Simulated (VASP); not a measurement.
# ScPt (Pmmm) in VASP: a series of runs

ScPt is run at these levels: PBEsol; tasks: single point.

All numbers are computed with VASP 6.6.1; they aren't measurements. Logs are shortened: lines on timing, memory, paths and dates and some standing lists are left out, and cuts for length are marked.

### Step 1. The cell of the first run

Symmetry: Pmmm, No. 47, orthorhombic system. The conventional cell has a = 3.172 Å, b = 3.270 Å, c = 3.368 Å, α = 90.00°, β = 90.00°, γ = 90.00°. Sc (site symmetry mmm) has 8 Pt at 2.83 Å and 6 Sc at 3.17 to 3.37 Å within 3.7 Å. Within 3.7 Å of Pt (site symmetry mmm) lie 8 Sc at 2.83 Å and 6 Pt at 3.17 to 3.37 Å.

### Step 2. Single point, PBEsol (strain -0.0300 x Voigt [1, -1, 0, 0, 0, 0])

Contents of INCAR:

```
ALGO = Fast
EDIFF = 1E-6
ENCUT = 520
GGA = PS
ISIF = 2
ISMEAR = 0
LASPH = T
LCHARG = F
LREAL = F
LWAVE = F
NBANDS = 18
NELM = 80
PREC = Accurate
SIGMA = 0.15
```

Contents of KPOINTS:

```
k-points
0
Gamma
  14 14 14
```

Contents of POSCAR:

```
ScPt
1.0
    3.1719000000      0.0000000000      0.0000000000
    0.0000000000      3.3681000000      0.0000000000
    0.0000000000      0.0000000000      3.2700000000
Sc Pt
1 1
Direct
    0.5000000000      0.5000000000      0.5000000000
    0.0000000000      0.0000000000      0.0000000000
```

Potentials or basis: VASP PAW PBE potentials, release 64 (Sc_sv, Pt).

Command:

```bash
$ cat potpaw_PBE.64/Sc_sv/POTCAR potpaw_PBE.64/Pt/POTCAR > POTCAR
$ mpirun -np 1 vasp_std > vasp.out
```

OUTCAR:

```text
EDIFF = 1E-6
   ENCUT = 520
   GGA = PS
   ISIF = 2
   ISMEAR = 0
   LASPH = T
   LREAL = F
   NELM = 80
   PREC = Accurate

 ion  position               nearest neighbor table
   1  0.500  0.500  0.500-   2 2.83   2 2.83   2 2.83   2 2.83   2 2.83   2 2.83   2 2.83   2 2.83

   2  0.000  0.000  0.000-   1 2.83   1 2.83   1 2.83   1 2.83   1 2.83   1 2.83   1 2.83   1 2.83

  LATTYP: Found a simple orthorhombic cell.
 ALAT       =     3.1719000000
 B/A-ratio  =     1.0309278351
 C/A-ratio  =     1.0618556701

  Lattice vectors:

 A1 = (  -3.1719000000,   0.0000000000,   0.0000000000)
 A2 = (   0.0000000000,   0.0000000000,   3.2700000000)
 A3 = (   0.0000000000,   3.3681000000,   0.0000000000)

Analysis of symmetry for initial positions (statically):
=====================================================================
 Subroutine PRICEL returns:
 Original cell was already a primitive cell.

 Routine SETGRP: Setting up the symmetry group for a
 simple orthorhombic supercell.

 Subroutine GETGRP returns: Found  8 space group operations
 (whereof  8 operations were pure point group operations)
 out of a pool of  8 trial point group operations.

The static configuration has the point symmetry D_2h.

Analysis of symmetry for dynamics (positions and initial velocities):
=====================================================================
 Subroutine PRICEL returns:
 Original cell was already a primitive cell.

 Routine SETGRP: Setting up the symmetry group for a
 simple orthorhombic supercell.

 Subroutine GETGRP returns: Found  8 space group operations
 (whereof  8 operations were pure point group operations)
 out of a pool of  8 trial point group operations.

The dynamic configuration has the point symmetry D_2h.

 Subroutine INISYM returns: Found  8 space group operations
 (whereof  8 operations are pure point group operations),
 and found     1 'primitive' translations

----------------------------------------------------------------------------------------

                                     Primitive cell

  volume of cell :      34.9343

  direct lattice vectors                    reciprocal lattice vectors
     3.171900000  0.000000000  0.000000000     0.315268451  0.000000000  0.000000000
     0.000000000  3.368100000  0.000000000     0.000000000  0.296903299  0.000000000
     0.000000000  0.000000000  3.270000000     0.000000000  0.000000000  0.305810398

  length of vectors
     3.171900000  3.368100000  3.270000000     0.315268451  0.296903299  0.305810398

  position of ions in fractional coordinates (direct lattice)
     0.500000000  0.500000000  0.500000000
     0.000000000  0.000000000  0.000000000

  ion indices of the primitive-cell ions
   primitive index   ion index
                 1           1
                 2           2

----------------------------------------------------------------------------------------

 KPOINTS: k-points

Automatic generation of k-mesh.
 Grid dimensions read from file:
 generate k-points for:   14   14   14

 Generating k-lattice:

  Cartesian coordinates                     Fractional coordinates (reciprocal lattice)
     0.022519175  0.000000000  0.000000000     0.071428571  0.000000000  0.000000000
     0.000000000  0.021207378  0.000000000     0.000000000  0.071428571  0.000000000
     0.000000000  0.000000000  0.021843600     0.000000000  0.000000000  0.071428571

  Length of vectors
     0.022519175  0.021207378  0.021843600

  Shift w.r.t. Gamma in fractional coordinates (k-lattice)
     0.000000000  0.000000000  0.000000000

 Subroutine IBZKPT returns following result:
 ===========================================

 Found    512 irreducible k-points:

 Following reciprocal coordinates:
            Coordinates               Weight
  0.000000  0.000000  0.000000      1.000000
  0.071429  0.000000  0.000000      2.000000
  0.142857  0.000000  0.000000      2.000000
  0.214286  0.000000  0.000000      2.000000
  0.285714  0.000000  0.000000      2.000000
  0.357143  0.000000  0.000000      2.000000
[... 16 lines left out ...]
  0.428571  0.142857  0.000000      4.000000
  0.500000  0.142857  0.000000      2.000000
 [... further k-points ...]
   k-points           NKPTS =    512   k-points in BZ     NKDIM =    512   number of bands    NBANDS=     18
   number of dos      NEDOS =    301   number of ions     NIONS =      2
   total plane-waves  NPLWV =  16128
   dimension x,y,z NGX =    24 NGY =   28 NGZ =   24
   dimension x,y,z NGXF=    48 NGYF=   56 NGZF=   48
   ions per type =               1   1
   NGX,Y,Z   is equivalent  to a cutoff of  12.58, 13.82, 12.20 a.u.
   NGXF,Y,Z  is equivalent  to a cutoff of  25.16, 27.64, 24.40 a.u.
 SYSTEM =  unknown system
   PREC   = accura    normal or accurate (medium, high low for compatibility)
   ISTART =      0    job   : 0-new  1-cont  2-samecut
   ICHARG =      2    charge: 1-file 2-atom 10-const
   ISPIN  =      1    spin polarized calculation?
   LNONCOLLINEAR =      F non collinear calculations
   LSORBIT =      F    spin-orbit coupling
   LASPH  =      T    aspherical Exc in radial PAW
   ENCUT  =  520.0 eV  38.22 Ry    6.18 a.u.   5.90  6.26  6.08*2*pi/ulx,y,z
   NELM   =     80;   NELMIN=  2; NELMDL= -5     # of ELM steps
   EDIFF  = 0.1E-05   stopping-criterion for ELM
   LREAL  =      F    real-space projection
   EDIFFG = 0.1E-04   stopping-criterion for IOM
   NSW    =      0    number of steps for IOM
   IBRION =     -1    ionic relax: 0-MD 1-quasi-New 2-CG
   NFREE  =      0    steps in history (QN), initial steepest desc. (CG)
   ISIF   =      2    stress and relaxation
   ISYM   =      2    0-nonsym 1-usesym 2-fastsym
   POTIM  = 0.5000    time-step for ionic-motion
   TEBEG  =    0.0;   TEEND  =   0.0 temperature during run
   PSTRESS=    0.0 pullay stress
   NELECT =      21.0000    total number of electrons
   NUPDOWN=      -1.0000    fix difference up-down
   EMIN   =  10.00;   EMAX   =-10.00  energy-range for DOS
   EFERMI =   0.00;   METHOD = LEGACY
   ISMEAR =     0;   SIGMA  =   0.15  broadening in eV -4-tet -1-fermi 0-gaus
   EFERMI_NEDOS =   21; number of points for ismear=-14 and -15
   IALGO  =     68    algorithm
   IMIX   =      4    mixing-type and parameters
     AMIX     =   0.40;   BMIX     =  1.00
     AMIX_MAG =   1.60;   BMIX_MAG =  1.00
  volume/ion in A,a.u.               =      17.47       117.87
  Fermi-wavevector in a.u.,A,eV,Ry     =   1.381647  2.610935 25.972831  1.908949
  Thomas-Fermi vector in A             =   2.506412
   LORBIT       =      0    0 simple, 1 ext, 2 COOP (PROOUT), +10 PAW based schemes
   GGA     = PS    functional components
   LHFCALC =     F    Hartree Fock is set to
   AEXX    =    0.0000 exact exchange contribution
   IVDW    =     0    specifies the selected vdW correction
   LEPSILON=     F    determine dielectric tensor
   LRPA    =     F    only Hartree local field effects (RPA)
 non-spin polarized calculation
 RMM-DIIS sequential band-by-band and
 Gauss-broadening in eV      SIGMA  =   0.15
  energy-cutoff  :      520.00
  volume of cell :       34.93
 maximum number of plane-waves:       964
 NGX is ok and might be reduce to    24
   NGX = 11   NGY = 13   NGZ = 13

 number of electron      21.0000001 magnetization

 Free energy of the ion-electron system (eV)
  ---------------------------------------------------
  ext. energy  EPLUGINS =         0.00000000
  ---------------------------------------------------
  free energy    TOTEN  =       -15.96614542 eV

  energy without entropy =      -15.95073739  energy(sigma->0) =      -15.95844140

 E-fermi :   7.8933     XC(G=0): -12.1184

 val. band max:        7.8919650756   @ k =   0.1429   0.3571   0.0714
 cond. band min:       7.8961883774   @ k =   0.4286   0.1429   0.2143
 fundamental gap:      0.0042233018
 Fermi energy:         7.8933470484

 k-point     1 :       0.0000    0.0000    0.0000
  band No.  band energies     occupation
      1     -41.6813      2.00000
      2     -20.3201      2.00000
      3     -20.3010      2.00000
      4     -20.2753      2.00000
      5      -0.2445      2.00000
      6       2.6522      2.00000
[... 10 lines left out ...]
     17      15.1768      0.00000
     18      16.0473      0.00000

 k-point     2 :       0.0714    0.0000    0.0000
  band No.  band energies     occupation
      1     -41.6797      2.00000
      2     -20.3191      2.00000
      3     -20.3000      2.00000
      4     -20.2913      2.00000
      5      -0.1431      2.00000
      6       2.6958      2.00000
[... 10 lines left out ...]
     17      15.5127      0.00000
     18      15.5871      0.00000

 k-point     3 :       0.1429    0.0000    0.0000
  band No.  band energies     occupation
      1     -41.6752      2.00000
      2     -20.3357      2.00000
      3     -20.3163      2.00000
      4     -20.2972      2.00000
      5       0.1532      2.00000
      6       2.8061      2.00000
[... 10 lines left out ...]
     17      15.6825      0.00000
     18      16.3557      0.00000

 k-point     4 :       0.2143    0.0000    0.0000
  band No.  band energies     occupation
      1     -41.6688      2.00000
      2     -20.3994      2.00000
      3     -20.3123      2.00000
      4     -20.2931      2.00000
      5       0.6186      2.00000
      6       2.9749      2.00000
[... 375 lines left out ...]
      4     -20.2813      2.00000
      5       1.9751      2.00000
      6       3.4618      2.00000
[... 10 lines left out ...]
     17      17.3427      0.00000
     18      20.2453      0.00000

 k-point    23 :       0.4286    0.1429    0.0000
  band No.  band energies     occupation
      1     -41.6484      2.00000
      2     -20.5667      2.00000
      3     -20.3308      2.00000
      4     -20.2781      2.00000
      5       2.3875      2.00000
      6       3.6086      2.00000
[... 10 lines left out ...]
     17      18.1262      0.00000
     18      20.7821      0.00000

 k-point    24 :       0.5000    0.1429    0.0000
  band No.  band energies     occupation
      1     -41.6468      2.00000
      2     -20.5815      2.00000
      3     -20.3295      2.00000
      4     -20.2770      2.00000
      5       2.5483      2.00000
      6       3.6884      2.00000
[... 10 lines left out ...]
     17      18.5098      0.00000
     18      20.3297      0.00000

 [... further k-points ...]

------------------------ aborting loop because EDIFF is reached ----------------------------------------

  FORCE on cell =-STRESS in cart. coord.  units (eV):
  Direction    XX          YY          ZZ          XY          YZ          ZX
  --------------------------------------------------------------------------------------
  -------------------------------------------------------------------------------------
  Total        0.0794880     -0.6616818     -0.1726655      0.0000000      0.0000000      0.0000000
  in kB        3.6455226    -30.3464286     -7.9188826      0.0000000      0.0000000      0.0000000
  external PRESSURE =     -11.5399295 kB  Pullay stress =       0.0000000 kB

 VOLUME and BASIS-vectors are now :
 -----------------------------------------------------------------------------
  energy-cutoff  :      520.00
  volume of cell :       34.93
      direct lattice vectors                 reciprocal lattice vectors
     3.171900000  0.000000000  0.000000000     0.315268451  0.000000000  0.000000000
     0.000000000  3.368100000  0.000000000     0.000000000  0.296903299  0.000000000
     0.000000000  0.000000000  3.270000000     0.000000000  0.000000000  0.305810398

 POSITION                                       TOTAL-FORCE (eV/Angst)
 -----------------------------------------------------------------------------------
      1.58595      1.68405      1.63500         0.000000      0.000000      0.000000
      0.00000      0.00000      0.00000         0.000000      0.000000      0.000000
 -----------------------------------------------------------------------------------
    total drift:                                0.000000      0.000000     -0.000000

  FREE ENERGIE OF THE ION-ELECTRON SYSTEM (eV)
  ---------------------------------------------------
  free  energy   TOTEN  =       -15.9661454190 eV

  energy  without entropy=      -15.9507373852  energy(sigma->0) =      -15.95844140
```

Wall time 2.4 min (1 thread of AMD EPYC 9R45 (Zen 5), shared host); peak memory 0.39 GiB.

What came out:

```
Free energy            : -15.9661 eV
Pressure               : -1.2 GPa
Band gap on the k mesh : zero (an odd number of electrons rules out a gap without spin polarisation)
```

Levels at points of the mesh, in eV from the Fermi level:
| k point | band 8 | band 9 | band 10 | band 11 | band 12 | band 13 | band 14 | band 15 |
| --- | --- | --- | --- | --- | --- | --- | --- | --- |
| (0.00, 0.00, 0.00) | -2.99 | -2.81 | -2.65 | 1.25 | 1.68 | 3.51 | 3.52 | 3.53 |
| (0.50, 0.00, 0.00) | -3.27 | -3.21 | -2.50 | -0.47 | 0.00 | 0.91 | 1.16 | 2.66 |
| (0.00, 0.50, 0.00) | -3.18 | -3.03 | -2.32 | -1.28 | -0.20 | 1.26 | 1.52 | 2.86 |
| (0.50, 0.50, 0.00) | -3.84 | -1.70 | -0.65 | 0.24 | 0.35 | 1.97 | 3.46 | 3.63 |
| (0.00, 0.00, 0.50) | -3.35 | -3.06 | -2.41 | -0.89 | -0.11 | 0.96 | 1.48 | 2.77 |
| (0.50, 0.00, 0.50) | -4.06 | -1.48 | -0.46 | 0.45 | 0.51 | 2.29 | 3.51 | 3.60 |
| (0.00, 0.50, 0.50) | -3.63 | -1.75 | -1.05 | 0.08 | 0.12 | 1.66 | 3.53 | 3.55 |
| (0.50, 0.50, 0.50) | -1.65 | -1.51 | -1.41 | -1.40 | -1.29 | 3.13 | 3.62 | 3.85 |

Caveat: the cell differs from its parent crystal (strain -0.0300 x Voigt [1, -1, 0, 0, 0, 0]); the PAW data sets were made with another functional, which shifts forces and pressure a little; spin-orbit coupling is left out, which moves the levels of the heavy elements.

### Step 3. Single point, PBEsol (strain +0.0150 x Voigt [1, -1, 0, 0, 0, 0])

Contents of INCAR:

```
SYSTEM = ScPt
PREC = Accurate
ENCUT = 520
EDIFF = 1E-6
ISMEAR = 0
SIGMA = 0.15
LREAL = .FALSE.
LASPH = .TRUE.
NELM = 100
ALGO = Fast
ISIF = 2
LWAVE = .FALSE.
LCHARG = .FALSE.
GGA = PS
NBANDS = 18
```

Contents of KPOINTS:

```
regular mesh
0
G
  14 14 14
  0 0 0
```

Contents of POSCAR:

```
ScPt
1.0
    3.3190500000      0.0000000000      0.0000000000
    0.0000000000      3.2209500000      0.0000000000
    0.0000000000      0.0000000000      3.2700000000
Sc Pt
1 1
Direct
    0.5000000000      0.5000000000      0.5000000000
    0.0000000000      0.0000000000      0.0000000000
```

Potentials or basis: VASP PAW PBE potentials, release 64 (Sc_sv, Pt).

Command:

```bash
$ cat potpaw_PBE.64/Sc_sv/POTCAR potpaw_PBE.64/Pt/POTCAR > POTCAR
$ mpirun -np 1 vasp_std > vasp.out
```

It took 2.4 min on 1 thread of AMD EPYC 9R45 (Zen 5), shared host; peak memory 0.39 GiB.

It converged, with:

* Free energy: -15.9761 eV
* Pressure: -1.2 GPa
* Band gap on the k mesh: zero (an odd number of electrons rules out a gap without spin polarisation)

Stress tensor (GPa, compression positive):
```
-2.52  0.00  0.00
 0.00 -0.01  0.00
 0.00  0.00 -1.07
```

Levels at points of the mesh, in eV from the Fermi level:
| k point | band 7 | band 8 | band 9 | band 10 | band 11 | band 12 | band 13 | band 14 | band 15 | band 16 |
| --- | --- | --- | --- | --- | --- | --- | --- | --- | --- | --- |
| (0.00, 0.00, 0.00) | -5.21 | -2.90 | -2.81 | -2.72 | 1.38 | 1.59 | 3.51 | 3.52 | 3.52 | 6.89 |
| (0.50, 0.00, 0.00) | -3.42 | -3.19 | -3.11 | -2.35 | -1.08 | -0.14 | 1.25 | 1.38 | 2.81 | 3.92 |
| (0.00, 0.50, 0.00) | -3.30 | -3.27 | -3.22 | -2.45 | -0.67 | -0.04 | 1.07 | 1.20 | 2.71 | 4.28 |
| (0.50, 0.50, 0.00) | -3.88 | -3.85 | -1.60 | -0.74 | 0.27 | 0.32 | 2.00 | 3.52 | 3.61 | 3.67 |
| (0.00, 0.00, 0.50) | -3.34 | -3.28 | -3.13 | -2.40 | -0.88 | -0.09 | 1.10 | 1.35 | 2.76 | 4.10 |
| (0.50, 0.00, 0.50) | -3.76 | -3.74 | -1.64 | -0.93 | 0.19 | 0.21 | 1.84 | 3.55 | 3.59 | 3.61 |
| (0.00, 0.50, 0.50) | -3.98 | -3.96 | -1.51 | -0.63 | 0.37 | 0.40 | 2.16 | 3.55 | 3.59 | 3.73 |
| (0.50, 0.50, 0.50) | -4.26 | -1.58 | -1.45 | -1.45 | -1.39 | -1.33 | 3.09 | 3.69 | 3.80 | 8.86 |

Caveat: the cell differs from its parent crystal (strain +0.0150 x Voigt [1, -1, 0, 0, 0, 0]); the PAW data sets were made with another functional, which shifts forces and pressure a little; spin-orbit coupling is left out, which moves the levels of the heavy elements.

### Step 4. Single point, PBEsol (strain +0.0375 x Voigt [1, -1, 0, 0, 0, 0])

INCAR is that of step 3.

KPOINTS is that of step 3.

Contents of POSCAR:

```
ScPt
1.0
    3.3926250000      0.0000000000      0.0000000000
    0.0000000000      3.1473750000      0.0000000000
    0.0000000000      0.0000000000      3.2700000000
Sc Pt
1 1
Direct
    0.5000000000      0.5000000000      0.5000000000
    0.0000000000      0.0000000000      0.0000000000
```

Command:

```bash
$ cat potpaw_PBE.64/Sc_sv/POTCAR potpaw_PBE.64/Pt/POTCAR > POTCAR
$ mpirun -np 1 vasp_std > vasp.out
```

It took 2.9 min on 1 thread of AMD EPYC 9R45 (Zen 5), shared host; peak memory 0.39 GiB.

It converged, with:

- Free energy: -15.9607 eV
- Pressure: -1.2 GPa
- Band gap on the k mesh: zero (an odd number of electrons rules out a gap without spin polarisation)

Stress tensor (GPa, compression positive):
```
-3.16  0.00  0.00
 0.00  0.27  0.00
 0.00  0.00 -0.63
```

Levels at points of the mesh, in eV from the Fermi level:
| k point | band 7 | band 8 | band 9 | band 10 | band 11 | band 12 | band 13 | band 14 | band 15 | band 16 |
| --- | --- | --- | --- | --- | --- | --- | --- | --- | --- | --- |
| (0.00, 0.00, 0.00) | -5.23 | -3.03 | -2.81 | -2.62 | 1.18 | 1.72 | 3.51 | 3.52 | 3.53 | 6.29 |
| (0.50, 0.00, 0.00) | -3.53 | -3.18 | -2.99 | -2.30 | -1.38 | -0.23 | 1.26 | 1.60 | 2.89 | 3.64 |
| (0.00, 0.50, 0.00) | -3.47 | -3.30 | -3.18 | -2.53 | -0.37 | 0.03 | 0.84 | 1.14 | 2.64 | 4.55 |
| (0.50, 0.50, 0.00) | -3.94 | -3.83 | -1.76 | -0.58 | 0.23 | 0.37 | 1.96 | 3.43 | 3.64 | 3.71 |
| (0.00, 0.00, 0.50) | -3.39 | -3.36 | -3.03 | -2.41 | -0.90 | -0.12 | 0.90 | 1.54 | 2.78 | 4.09 |
| (0.50, 0.00, 0.50) | -3.62 | -3.58 | -1.81 | -1.11 | 0.03 | 0.08 | 1.57 | 3.52 | 3.52 | 3.61 |
| (0.00, 0.50, 0.50) | -4.18 | -4.11 | -1.47 | -0.38 | 0.48 | 0.57 | 2.36 | 3.49 | 3.61 | 3.83 |
| (0.50, 0.50, 0.50) | -4.20 | -1.69 | -1.54 | -1.40 | -1.39 | -1.26 | 3.17 | 3.59 | 3.87 | 8.72 |

Caveat: the cell differs from its parent crystal (strain +0.0375 x Voigt [1, -1, 0, 0, 0, 0]); the PAW data sets were made with another functional, which shifts forces and pressure a little; spin-orbit coupling is left out, which moves the levels of the heavy elements.

### Step 5. The runs side by side

```csv
cell,gap on the mesh (eV),pressure (GPa)
"a = 3.172, b = 3.368, c = 3.270 Å, 2 atoms",none,-1.2
"a = 3.319, b = 3.221, c = 3.270 Å, 2 atoms",none,-1.2
"a = 3.393, b = 3.147, c = 3.270 Å, 2 atoms",none,-1.2
```

Alike in all rows: task single point; level PBEsol; potentials or basis VASP PAW PBE potentials, release 64 (Sc_sv, Pt); no spin polarisation; k mesh 14 × 14 × 14; cutoff (eV) 520; smearing gaussian 0.15 eV.

Caveats: the PAW data sets were made with another functional, which shifts forces and pressure a little; spin-orbit coupling is left out, which moves the levels of the heavy elements.

Absolute energies hang on the potentials; compare differences alone.
